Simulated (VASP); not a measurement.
# A VASP study of Ba2TeSe (RPBE): structure first, properties next, part 4 of 5

What structure does Ba2TeSe take at this level, and what are its properties? The cell is invented: it takes the structure of a Materials Project entry for TePb2Se (space group 166 there), with some of its atoms replaced by other elements, volume scaled by an estimate. It may not be a known or stable phase.

VASP 6.6.1, plane waves and PAW; the level of theory is named at each step.

So far, gap on the k-mesh (eV): step 2 (rough relaxation of the start cell) 1.86; step 3 (full relaxation (RPBE)) 1.95; step 6 (density of states (RPBE)) 1.91. The relaxed cell has a = 4.932, c = 24.229 Å (conventional setting).

## 7. Band structure (RPBE + SOC)

This step: RPBE, spin-orbit coupling; plane waves and PAW (Ba_sv, Te, Se); invented cell (VASP 6.6.1).

Levels along the symmetry lines show where the bands peak and cross; KPOINTS_OPT computes them in the converged potential. Spin-orbit coupling needs spinors and the noncollinear program, where each band holds one electron.

Contents of INCAR:

```
SYSTEM = Ba2TeSe
PREC = Accurate
ENCUT = 400
EDIFF = 1E-06
NELM = 100
ISMEAR = 0
SIGMA = 0.05
LREAL = .FALSE.
ALGO = Normal
GGA = RP
LNONCOLLINEAR = .TRUE.
MAGMOM = 0 0 0 0 0 0 0 0 0 0 0 0
NBANDS = 44
GGA_COMPAT = .FALSE.
LASPH = .TRUE.
LSORBIT = .TRUE.
LORBIT = 11
LWAVE = .FALSE.
LCHARG = .FALSE.
KPAR = 2
```

Contents of POSCAR:

```
Ba2TeSe
1.0
    2.4661263638      1.4238183138      8.0763280829
   -2.4661263638      1.4238183138      8.0763280829
    0.0000000000     -2.8476366275      8.0763280829
Ba Te Se
2 1 1
Direct
    0.7453535018      0.7453535018      0.7453535018
    0.2546464982      0.2546464982      0.2546464982
    0.5000000000      0.5000000000      0.5000000000
    0.0000000000      0.0000000000      0.0000000000
```

Contents of KPOINTS:

```
Automatic mesh
0
Gamma
4 4 4
0 0 0
```

Contents of KPOINTS_OPT:

```
Line mode
16
Line-mode
Reciprocal
  0.00000000   0.00000000   0.00000000 GAMMA
  0.50000000   0.00000000   0.00000000 L

  0.50000000   0.00000000   0.00000000 L
  0.50000000   0.18738668  -0.18738668 B1

  0.81261332   0.50000000   0.18738668 B
  0.50000000   0.50000000   0.50000000 Z

  0.50000000   0.50000000   0.50000000 Z
  0.00000000   0.00000000   0.00000000 GAMMA

  0.00000000   0.00000000   0.00000000 GAMMA
  0.34369334   0.00000000  -0.34369334 X

  0.65630666   0.34369334   0.00000000 Q
  0.50000000   0.50000000   0.00000000 F

  0.50000000   0.50000000   0.00000000 F
  0.65630666   0.65630666   0.18738668 P1

  0.65630666   0.65630666   0.18738668 P1
  0.50000000   0.50000000   0.50000000 Z

  0.50000000   0.00000000   0.00000000 L
  0.81261332   0.34369334   0.34369334 P
```

The projector-augmented-wave data sets are Ba_sv, Te and Se (PBE family, release 64).

Run with:

```bash
$ mpirun -np 2 vasp_ncl
```

The program printed:

```text
[... set-up lines as in an earlier step ...]
 entering main loop
       N       E                     dE             d eps       ncg     rms          rms(c)
DAV:   1     0.203373626264E+03    0.20337E+03   -0.11069E+04  1144   0.985E+02
DAV:   2    -0.190817653505E+01   -0.20528E+03   -0.19690E+03  1616   0.212E+02
DAV:   3    -0.173387154499E+02   -0.15431E+02   -0.15347E+02  1400   0.643E+01
DAV:   4    -0.178364365108E+02   -0.49772E+00   -0.49669E+00  1824   0.997E+00
DAV:   5    -0.178445467042E+02   -0.81102E-02   -0.81069E-02  1464   0.128E+00    0.577E+00
DAV:   6    -0.174097688140E+02    0.43478E+00   -0.94137E-01  1384   0.406E+00    0.382E+00
DAV:   7    -0.174402887022E+02   -0.30520E-01   -0.53823E-01  1564   0.294E+00    0.220E+00
DAV:   8    -0.174721966443E+02   -0.31908E-01   -0.34622E-02  1440   0.104E+00    0.906E-01
DAV:   9    -0.174871387428E+02   -0.14942E-01   -0.20219E-02  1468   0.779E-01    0.217E-01
DAV:  10    -0.174923411154E+02   -0.52024E-02   -0.45474E-03  1408   0.403E-01    0.111E-01
DAV:  11    -0.174941524123E+02   -0.18113E-02   -0.16135E-03  1508   0.196E-01    0.698E-02
DAV:  12    -0.174949803834E+02   -0.82797E-03   -0.12329E-03  1352   0.177E-01    0.278E-02
DAV:  13    -0.174950216982E+02   -0.41315E-04   -0.71501E-05  1676   0.350E-02    0.205E-02
DAV:  14    -0.174950454553E+02   -0.23757E-04   -0.73902E-05  1380   0.380E-02    0.819E-03
DAV:  15    -0.174950462395E+02   -0.78414E-06   -0.70722E-06  1252   0.109E-02
   1 F= -.17495046E+02 E0= -.17495046E+02  d E =-.572350E-19  mag=    -0.0000    -0.0000     0.0000
 Start KPOINTS_OPT (optional k-point list driver)
k-point batch [1-13\144]
       N       E                     dE             ncg
DAV:   1    -0.422434315390E+03   -0.32038E+04     1144
DAV:   2    -0.310823560459E+04   -0.26858E+04     1608
DAV:   3    -0.331812870994E+04   -0.20989E+03     1392
DAV:   4    -0.332551974898E+04   -0.73910E+01     1784
DAV:   5    -0.332565208416E+04   -0.13234E+00     1448
DAV:   6    -0.332565608828E+04   -0.40041E-02     1800
DAV:   7    -0.332565613834E+04   -0.50062E-04     1456
DAV:   8    -0.332565613987E+04   -0.15278E-05     1312
DAV:   9    -0.332565613993E+04   -0.61495E-07     1000
[...]
k-point batch [144-144\144]
       N       E                     dE             ncg
DAV:   1     0.810086243494E+04   -0.73916E+03       88
DAV:   2     0.790375276879E+04   -0.19711E+03      140
DAV:   3     0.789062706943E+04   -0.13126E+02      104
DAV:   4     0.789025278348E+04   -0.37429E+00      144
DAV:   5     0.789024958631E+04   -0.31972E-02      104
DAV:   6     0.789024943410E+04   -0.15220E-03      144
DAV:   7     0.789024943244E+04   -0.16681E-05      104
DAV:   8     0.789024943236E+04   -0.74423E-07       88
```

It took 16 min on 2 MPI ranks of Intel Xeon 6975P-C (Granite Rapids), shared host; peak memory 2.1 GiB.

OUTCAR, selected parts (step 7):

```text
   k-points           NKPTS =     13   k-points in BZ     NKDIM =     13   number of bands    NBANDS=     44

   NELECT =      32.0000    total number of electrons

 E-fermi :   2.1237

 k-point     1 :       0.0000    0.0000    0.0000
  band No.  band energies     occupation
    ...
     28       1.1178      1.00000
     29       1.7271      1.00000
     30       1.7271      1.00000
     31       1.8213      1.00000
     32       1.8213      1.00000
     33       4.3085      0.00000
     34       4.3085      0.00000
     35       4.7812      0.00000
     36       4.7812      0.00000
     37       4.7814      0.00000
    ...

  Total        0.0094312      0.0094311      0.0142756      0.0000000      0.0000000      0.0000000
  in kB        0.0888056      0.0888055      0.1344223      0.0000000      0.0000000      0.0000000
  external PRESSURE =       0.1040111 kB  Pullay stress =       0.0000000 kB

 POSITION                                       TOTAL-FORCE (eV/Angst)
 -----------------------------------------------------------------------------------
      0.00000      0.00000     18.05916         0.000000      0.000000      0.008295
      0.00000      0.00000      6.16983         0.000000     -0.000000     -0.008295
      0.00000      0.00000     12.11449         0.000000     -0.000000     -0.000000
      0.00000      0.00000      0.00000        -0.000000     -0.000000      0.000000
 -----------------------------------------------------------------------------------
    total drift:                                0.000000      0.000000     -0.000000

  FREE ENERGIE OF THE ION-ELECTRON SYSTEM (eV)
  ---------------------------------------------------
  free  energy   TOTEN  =       -17.4950462395 eV

  energy  without entropy=      -17.4950462395  energy(sigma->0) =      -17.49504624

 Spin-Orbit-Coupling matrix elements
 Ion:    1  E_soc:     -0.3891148
 Ion:    2  E_soc:     -0.3891148
 Ion:    3  E_soc:     -0.1857892
 Ion:    4  E_soc:     -0.0386564

 magnetization (x)
# of ion       s       p       d       tot
------------------------------------------
    1        0.000   0.000  -0.000  -0.000
    2        0.000   0.000  -0.000  -0.000
    3        0.000   0.000  -0.000   0.000
    4        0.000  -0.000  -0.000  -0.000
--------------------------------------------------
tot          0.000  -0.000  -0.000  -0.000

 magnetization (y)
# of ion       s       p       d       tot
------------------------------------------
    1       -0.000   0.000   0.000  -0.000
    2        0.000  -0.000   0.000   0.000
    3        0.000   0.000   0.000   0.000
    4        0.000   0.000  -0.000   0.000
--------------------------------------------------
tot          0.000   0.000  -0.000   0.000

 magnetization (z)
# of ion       s       p       d       tot
------------------------------------------
    1        0.000   0.000   0.000   0.000
    2        0.000   0.000   0.000   0.000
    3        0.000   0.000   0.000   0.000
    4        0.000   0.000   0.000   0.000
--------------------------------------------------
tot          0.000   0.000   0.000   0.000

[... 6 parts as in an earlier step ...]

[... 10 further parts left out ...]
```

LASPH is switched on together with spin-orbit coupling, so the change from the scalar run holds both.

This step gave:

* SCF cycles: 15
* bands: 44
* irreducible k-points: 13
* free energy (TOTEN): -17.50 eV
* Fermi energy: 2.124 eV
* pressure: 0.01040 GPa
* least gap on mesh and path: 1.630 eV
* least direct gap on mesh and path: 2.006 eV
* conduction bottom at k: 0.5, 0.5, 0
* least direct gap at k: 0.5, 0.5, 0

On-site spin-orbit energy by atom:

| atom | on-site spin-orbit energy (eV) |
| --- | --- |
| Ba1 | -0.389 |
| Ba2 | -0.389 |
| Te3 | -0.186 |
| Se4 | -0.039 |

The electronic bands at the labelled points (eV, zero at the valence-band top; v1 is the highest filled band, c1 the lowest empty one):

| point | v4 | v3 | v2 | v1 | c1 | c2 | c3 | c4 |
| --- | --- | --- | --- | --- | --- | --- | --- | --- |
| Γ | -0.09 | -0.09 | 0.00 | 0.00 | 2.49 | 2.49 | 2.96 | 2.96 |
| 0.47 of the way | -0.71 | -0.71 | -0.38 | -0.38 | 2.67 | 2.67 | 3.29 | 3.29 |
| L | -1.12 | -1.12 | -0.66 | -0.66 | 2.61 | 2.61 | 2.80 | 2.80 |
| 0.53 of the way | -1.03 | -1.03 | -0.82 | -0.82 | 3.14 | 3.14 | 3.42 | 3.42 |
| B1 | -1.00 | -1.00 | -0.93 | -0.93 | 3.02 | 3.02 | 3.24 | 3.24 |
| jump to B | -1.00 | -1.00 | -0.93 | -0.93 | 3.02 | 3.02 | 3.24 | 3.24 |
| 0.47 of the way | -0.70 | -0.70 | -0.59 | -0.59 | 2.49 | 2.49 | 2.66 | 2.66 |
| Z | -0.71 | -0.71 | -0.37 | -0.37 | 3.06 | 3.06 | 3.17 | 3.17 |
| 0.47 of the way | -0.45 | -0.45 | -0.19 | -0.19 | 2.93 | 2.93 | 3.13 | 3.13 |
| Γ | -0.09 | -0.09 | 0.00 | 0.00 | 2.49 | 2.49 | 2.96 | 2.96 |
| 0.47 of the way | -0.88 | -0.88 | -0.51 | -0.51 | 3.13 | 3.13 | 3.33 | 3.33 |
| X | -1.00 | -1.00 | -0.93 | -0.93 | 3.03 | 3.03 | 3.57 | 3.57 |
| jump to Q | -1.00 | -1.00 | -0.93 | -0.93 | 3.03 | 3.03 | 3.57 | 3.57 |
| 0.47 of the way | -0.96 | -0.96 | -0.68 | -0.68 | 2.11 | 2.11 | 3.85 | 3.85 |
| F | -0.78 | -0.78 | -0.38 | -0.38 | 1.63 | 1.63 | 4.22 | 4.22 |
| 0.47 of the way | -0.79 | -0.79 | -0.39 | -0.39 | 1.65 | 1.65 | 4.16 | 4.16 |
| P1 | -0.82 | -0.82 | -0.42 | -0.42 | 1.74 | 1.74 | 4.00 | 4.00 |
| 0.47 of the way | -0.70 | -0.70 | -0.40 | -0.40 | 2.13 | 2.13 | 3.38 | 3.38 |
| Z | -0.71 | -0.71 | -0.37 | -0.37 | 3.06 | 3.06 | 3.17 | 3.17 |
| jump to L | -1.12 | -1.12 | -0.66 | -0.66 | 2.61 | 2.61 | 2.80 | 2.80 |
| 0.47 of the way | -1.01 | -1.01 | -0.58 | -0.58 | 2.16 | 2.16 | 3.35 | 3.35 |
| P | -0.82 | -0.82 | -0.42 | -0.42 | 1.74 | 1.74 | 4.00 | 4.00 |

Of the projections kept (Ba, Te, Se), the largest for each band there; the rest of the weight can lie on other orbitals:

| point | v4 | v3 | v2 | v1 | c1 | c2 | c3 | c4 |
| --- | --- | --- | --- | --- | --- | --- | --- | --- |
| Γ | Te 0.57 | Te 0.57 | Te 0.70 | Te 0.70 | Ba 0.47 | Ba 0.47 | Ba 0.95 | Ba 0.95 |
| L | Se 0.85 | Se 0.85 | Te 0.83 | Te 0.83 | Ba 0.88 | Ba 0.88 | Ba 0.79 | Ba 0.79 |
| B1 | Te 0.53 | Te 0.53 | Te 0.75 | Te 0.75 | Ba 0.82 | Ba 0.82 | Ba 0.82 | Ba 0.82 |
| B | Te 0.53 | Te 0.53 | Te 0.75 | Te 0.75 | Ba 0.82 | Ba 0.82 | Ba 0.82 | Ba 0.82 |
| Z | Te 0.85 | Te 0.85 | Te 0.83 | Te 0.83 | Ba 0.81 | Ba 0.81 | Ba 0.87 | Ba 0.87 |
| Γ | Te 0.57 | Te 0.57 | Te 0.70 | Te 0.70 | Ba 0.47 | Ba 0.47 | Ba 0.95 | Ba 0.95 |

The gap moves by -0.23 eV against RPBE, which ran on another mesh.

## 8. Field gradients at the nuclei (RPBE)

This step: RPBE; plane waves and PAW (Ba_sv, Te, Se); invented cell (VASP 6.6.1).

Field gradients probe how far the charge around each nucleus departs from cubic symmetry; LASPH keeps the non-spherical terms inside the spheres.

Contents of INCAR:

```
SYSTEM = Ba2TeSe
PREC = Accurate
ENCUT = 400
EDIFF = 1E-07
NELM = 100
ISMEAR = 0
SIGMA = 0.05
LREAL = .FALSE.
ALGO = Normal
GGA = RP
NBANDS = 22
LORBIT = 11
LWAVE = .FALSE.
LCHARG = .FALSE.
KPAR = 2
LEFG = .TRUE.
LASPH = .TRUE.
```

POSCAR is that of step 7.

Contents of KPOINTS:

```
Automatic mesh
0
Gamma
5 5 5
0 0 0
```

Run with:

```bash
$ mpirun -np 2 vasp_std
```

The program printed:

```text
[... set-up lines as in an earlier step ...]
 entering main loop
       N       E                     dE             d eps       ncg     rms          rms(c)
[... 1 cycle as in an earlier step ...]
DAV:   2    -0.288164793124E+01   -0.19424E+03   -0.18543E+03  1094   0.209E+02
[... 3 cycles as in an earlier step ...]
DAV:   6    -0.169157673006E+02    0.42503E+00   -0.96708E-01  1034   0.391E+00    0.345E+00
DAV:   7    -0.169601120107E+02   -0.44345E-01   -0.61664E-01  1216   0.319E+00    0.149E+00
DAV:   8    -0.169883405802E+02   -0.28229E-01   -0.77662E-02  1030   0.139E+00    0.327E-01
DAV:   9    -0.169955562753E+02   -0.72157E-02   -0.10729E-02  1040   0.612E-01    0.146E-01
DAV:  10    -0.169990520469E+02   -0.34958E-02   -0.40652E-03  1028   0.324E-01    0.738E-02
DAV:  11    -0.170001103446E+02   -0.10583E-02   -0.20654E-03  1028   0.222E-01    0.283E-02
DAV:  12    -0.170001510006E+02   -0.40656E-04   -0.14555E-04  1240   0.525E-02    0.123E-02
DAV:  13    -0.170001657153E+02   -0.14715E-04   -0.40669E-05  1034   0.305E-02    0.605E-03
DAV:  14    -0.170001669640E+02   -0.12487E-05   -0.33368E-06  1136   0.805E-03    0.379E-03
DAV:  15    -0.170001674238E+02   -0.45988E-06   -0.35061E-07   870   0.380E-03    0.230E-03
DAV:  16    -0.170001677451E+02   -0.32130E-06   -0.55765E-07   926   0.340E-03    0.114E-03
DAV:  17    -0.170001677149E+02    0.30210E-07   -0.79899E-08   748   0.150E-03
ion   1
     0.0000000     0.0000000     0.0000001    -0.0150766     0.0000000     0.0000246
     0.0000600     0.0000000     0.0000001    -0.0150766     0.0000000     0.0000246
     0.0000826     0.0000000     0.0000001    -0.0150766     0.0000000     0.0000246
     0.0001137     0.0000000     0.0000001    -0.0150766     0.0000000     0.0000246
     0.0001566     0.0000000     0.0000001    -0.0150766     0.0000000     0.0000246

     0.0000000     0.0000000     0.0000013    -1.6981930     0.0000000     0.0024095
     0.0000600     0.0000000     0.0000013    -1.6976491     0.0000000     0.0024088
     0.0000826     0.0000000     0.0000013    -1.6973665     0.0000000     0.0024084
     0.0001137     0.0000000     0.0000013    -1.6969209     0.0000000     0.0024078
     0.0001566     0.0000000     0.0000013    -1.6962212     0.0000000     0.0024069

ion   2
     0.0000000     0.0000000     0.0000001    -0.0150766     0.0000000     0.0000246
     0.0000600     0.0000000     0.0000001    -0.0150766     0.0000000     0.0000246
     0.0000826     0.0000000     0.0000001    -0.0150766     0.0000000     0.0000246
     0.0001137     0.0000000     0.0000001    -0.0150766     0.0000000     0.0000246
     0.0001566     0.0000000     0.0000001    -0.0150766     0.0000000     0.0000246

     0.0000000     0.0000000     0.0000013    -1.6981930    -0.0000000     0.0024095
     0.0000600     0.0000000     0.0000013    -1.6976491    -0.0000000     0.0024088
     0.0000826     0.0000000     0.0000013    -1.6973665    -0.0000000     0.0024084
     0.0001137     0.0000000     0.0000013    -1.6969209    -0.0000000     0.0024078
     0.0001566     0.0000000     0.0000013    -1.6962212    -0.0000000     0.0024069

ion   3
     0.0000000    -0.0000000     0.0000000    -0.0336093     0.0000000     0.0000058
     0.0000585    -0.0000000     0.0000000    -0.0336093     0.0000000     0.0000058
     0.0000806    -0.0000000     0.0000000    -0.0336093     0.0000000     0.0000058
     0.0001110    -0.0000000     0.0000000    -0.0336093     0.0000000     0.0000058
     0.0001528    -0.0000000     0.0000000    -0.0336093     0.0000000     0.0000058

     0.0000000    -0.0000000     0.0000000   -19.1826352     0.0000000     0.0007197
     0.0000585    -0.0000000     0.0000000   -19.1785710     0.0000000     0.0007195
     0.0000806    -0.0000000     0.0000000   -19.1764515     0.0000000     0.0007194
     0.0001110    -0.0000000     0.0000000   -19.1731053     0.0000000     0.0007193
     0.0001528    -0.0000000     0.0000000   -19.1678458     0.0000000     0.0007191

ion   4
     0.0000000    -0.0000000     0.0000000     0.1498953     0.0000000     0.0000120
     0.0000499    -0.0000000     0.0000000     0.1498953     0.0000000     0.0000120
     0.0000687    -0.0000000     0.0000000     0.1498953     0.0000000     0.0000120
     0.0000946    -0.0000000     0.0000000     0.1498953     0.0000000     0.0000120
     0.0001302    -0.0000000     0.0000000     0.1498953     0.0000000     0.0000120

     0.0000000    -0.0000000     0.0000000    10.5001229     0.0000000     0.0004941
     0.0000499    -0.0000000     0.0000000    10.4996865     0.0000000     0.0004940
     0.0000687    -0.0000000     0.0000000    10.4994433     0.0000000     0.0004940
     0.0000946    -0.0000000     0.0000000    10.4990499     0.0000000     0.0004940
     0.0001302    -0.0000000     0.0000000    10.4984171     0.0000000     0.0004940

   1 F= -.17000168E+02 E0= -.17000168E+02  d E =-.200390E-16
```

Wall time 45 s (2 MPI ranks); peak memory 0.88 GiB.

From OUTCAR (step 8):

```text
   NELECT =      32.0000    total number of electrons

 E-fermi :   1.8731

 k-point     1 :       0.0000    0.0000    0.0000
  band No.  band energies     occupation
    ...
     12       0.4628      2.00000
     13       0.4628      2.00000
     14       1.4835      2.00000
     15       1.5959      2.00000
     16       1.5959      2.00000
     17       4.3111      0.00000
     18       4.8103      0.00000
     19       4.8103      0.00000
     20       4.8117      0.00000
     21       5.4031      0.00000
    ...

  Total       -0.0072193     -0.0072193      0.0219596      0.0000000      0.0000000      0.0000000
  in kB       -0.0679781     -0.0679780      0.2067762      0.0000000      0.0000000      0.0000000
  external PRESSURE =       0.0236067 kB  Pullay stress =       0.0000000 kB

 POSITION                                       TOTAL-FORCE (eV/Angst)
 -----------------------------------------------------------------------------------
      0.00000      0.00000     18.05916         0.000000      0.000000      0.008287
      0.00000      0.00000      6.16983         0.000000     -0.000000     -0.008287
      0.00000      0.00000     12.11449        -0.000000      0.000000      0.000000
      0.00000      0.00000      0.00000         0.000000      0.000000      0.000000
 -----------------------------------------------------------------------------------
    total drift:                               -0.000000     -0.000000      0.000000

  FREE ENERGIE OF THE ION-ELECTRON SYSTEM (eV)
  ---------------------------------------------------
  free  energy   TOTEN  =       -17.0001677149 eV

  energy  without entropy=      -17.0001677149  energy(sigma->0) =      -17.00016771

 Electric field gradients after diagonalization (V/A^2)
 (convention: |V_zz| > |V_xx| > |V_yy|)
----------------------------------------------------------------------
 ion       V_xx      V_yy      V_zz     asymmetry (V_yy - V_xx)/ V_zz
----------------------------------------------------------------------
   1      -1.079    -1.073     2.152       0.002
   2      -1.079    -1.073     2.152       0.002
   3     -12.145   -12.144    24.289       0.000
   4       6.654     6.652   -13.306       0.000
----------------------------------------------------------------------

[... 9 parts as in an earlier step ...]

[... 8 further parts left out ...]
```

Numbers from this step:

* SCF cycles: 17
* bands: 22
* irreducible k-points: 19
* free energy (TOTEN): -17.00 eV
* Fermi energy: 1.873 eV
* pressure: 0.002361 GPa
* conduction bottom at k: -0.4, -0.4, 0.2
* least direct gap at k: -0.4, -0.4, 0.2
* gap on the k-mesh: 1.951 eV
* least direct gap on the k-mesh: 2.276 eV

Electric field gradients, by row:

| atom | Vxx (V/Å²) | Vyy (V/Å²) | Vzz (V/Å²) | asymmetry |
| --- | --- | --- | --- | --- |
| Ba1 | -1.079 | -1.073 | 2.152 | 0.002 |
| Ba2 | -1.079 | -1.073 | 2.152 | 0.002 |
| Te3 | -12.14 | -12.14 | 24.29 | 0 |
| Se4 | 6.654 | 6.652 | -13.31 | 0 |

The largest gradient, 24.29 V/Å², sits on Te3; the stable nuclei of Te have no quadrupole moment in their ground state, so NMR and NQR don't see it.

(Continued in part 5 of 5.)

[Lines on the potential files, build, host, timing and source positions are cut from VASP's logs without a mark.]

[Logs are printed without paths, hosts, clocks, repeated set-up lines and the standing remarks that a program may print on its own settings, such as how far it seeks lower states.]

[Hosts, paths, dates, database ids (printed as entryN), source tags and the programs' standing remarks are cut or masked in the printed files.]

[A measured line is paired with the nearest computed mode of its activity, which favours agreement.]

[In band tables of VASP the shares of atoms and orbitals are scaled to a sum of 1 inside the atoms' spheres.]
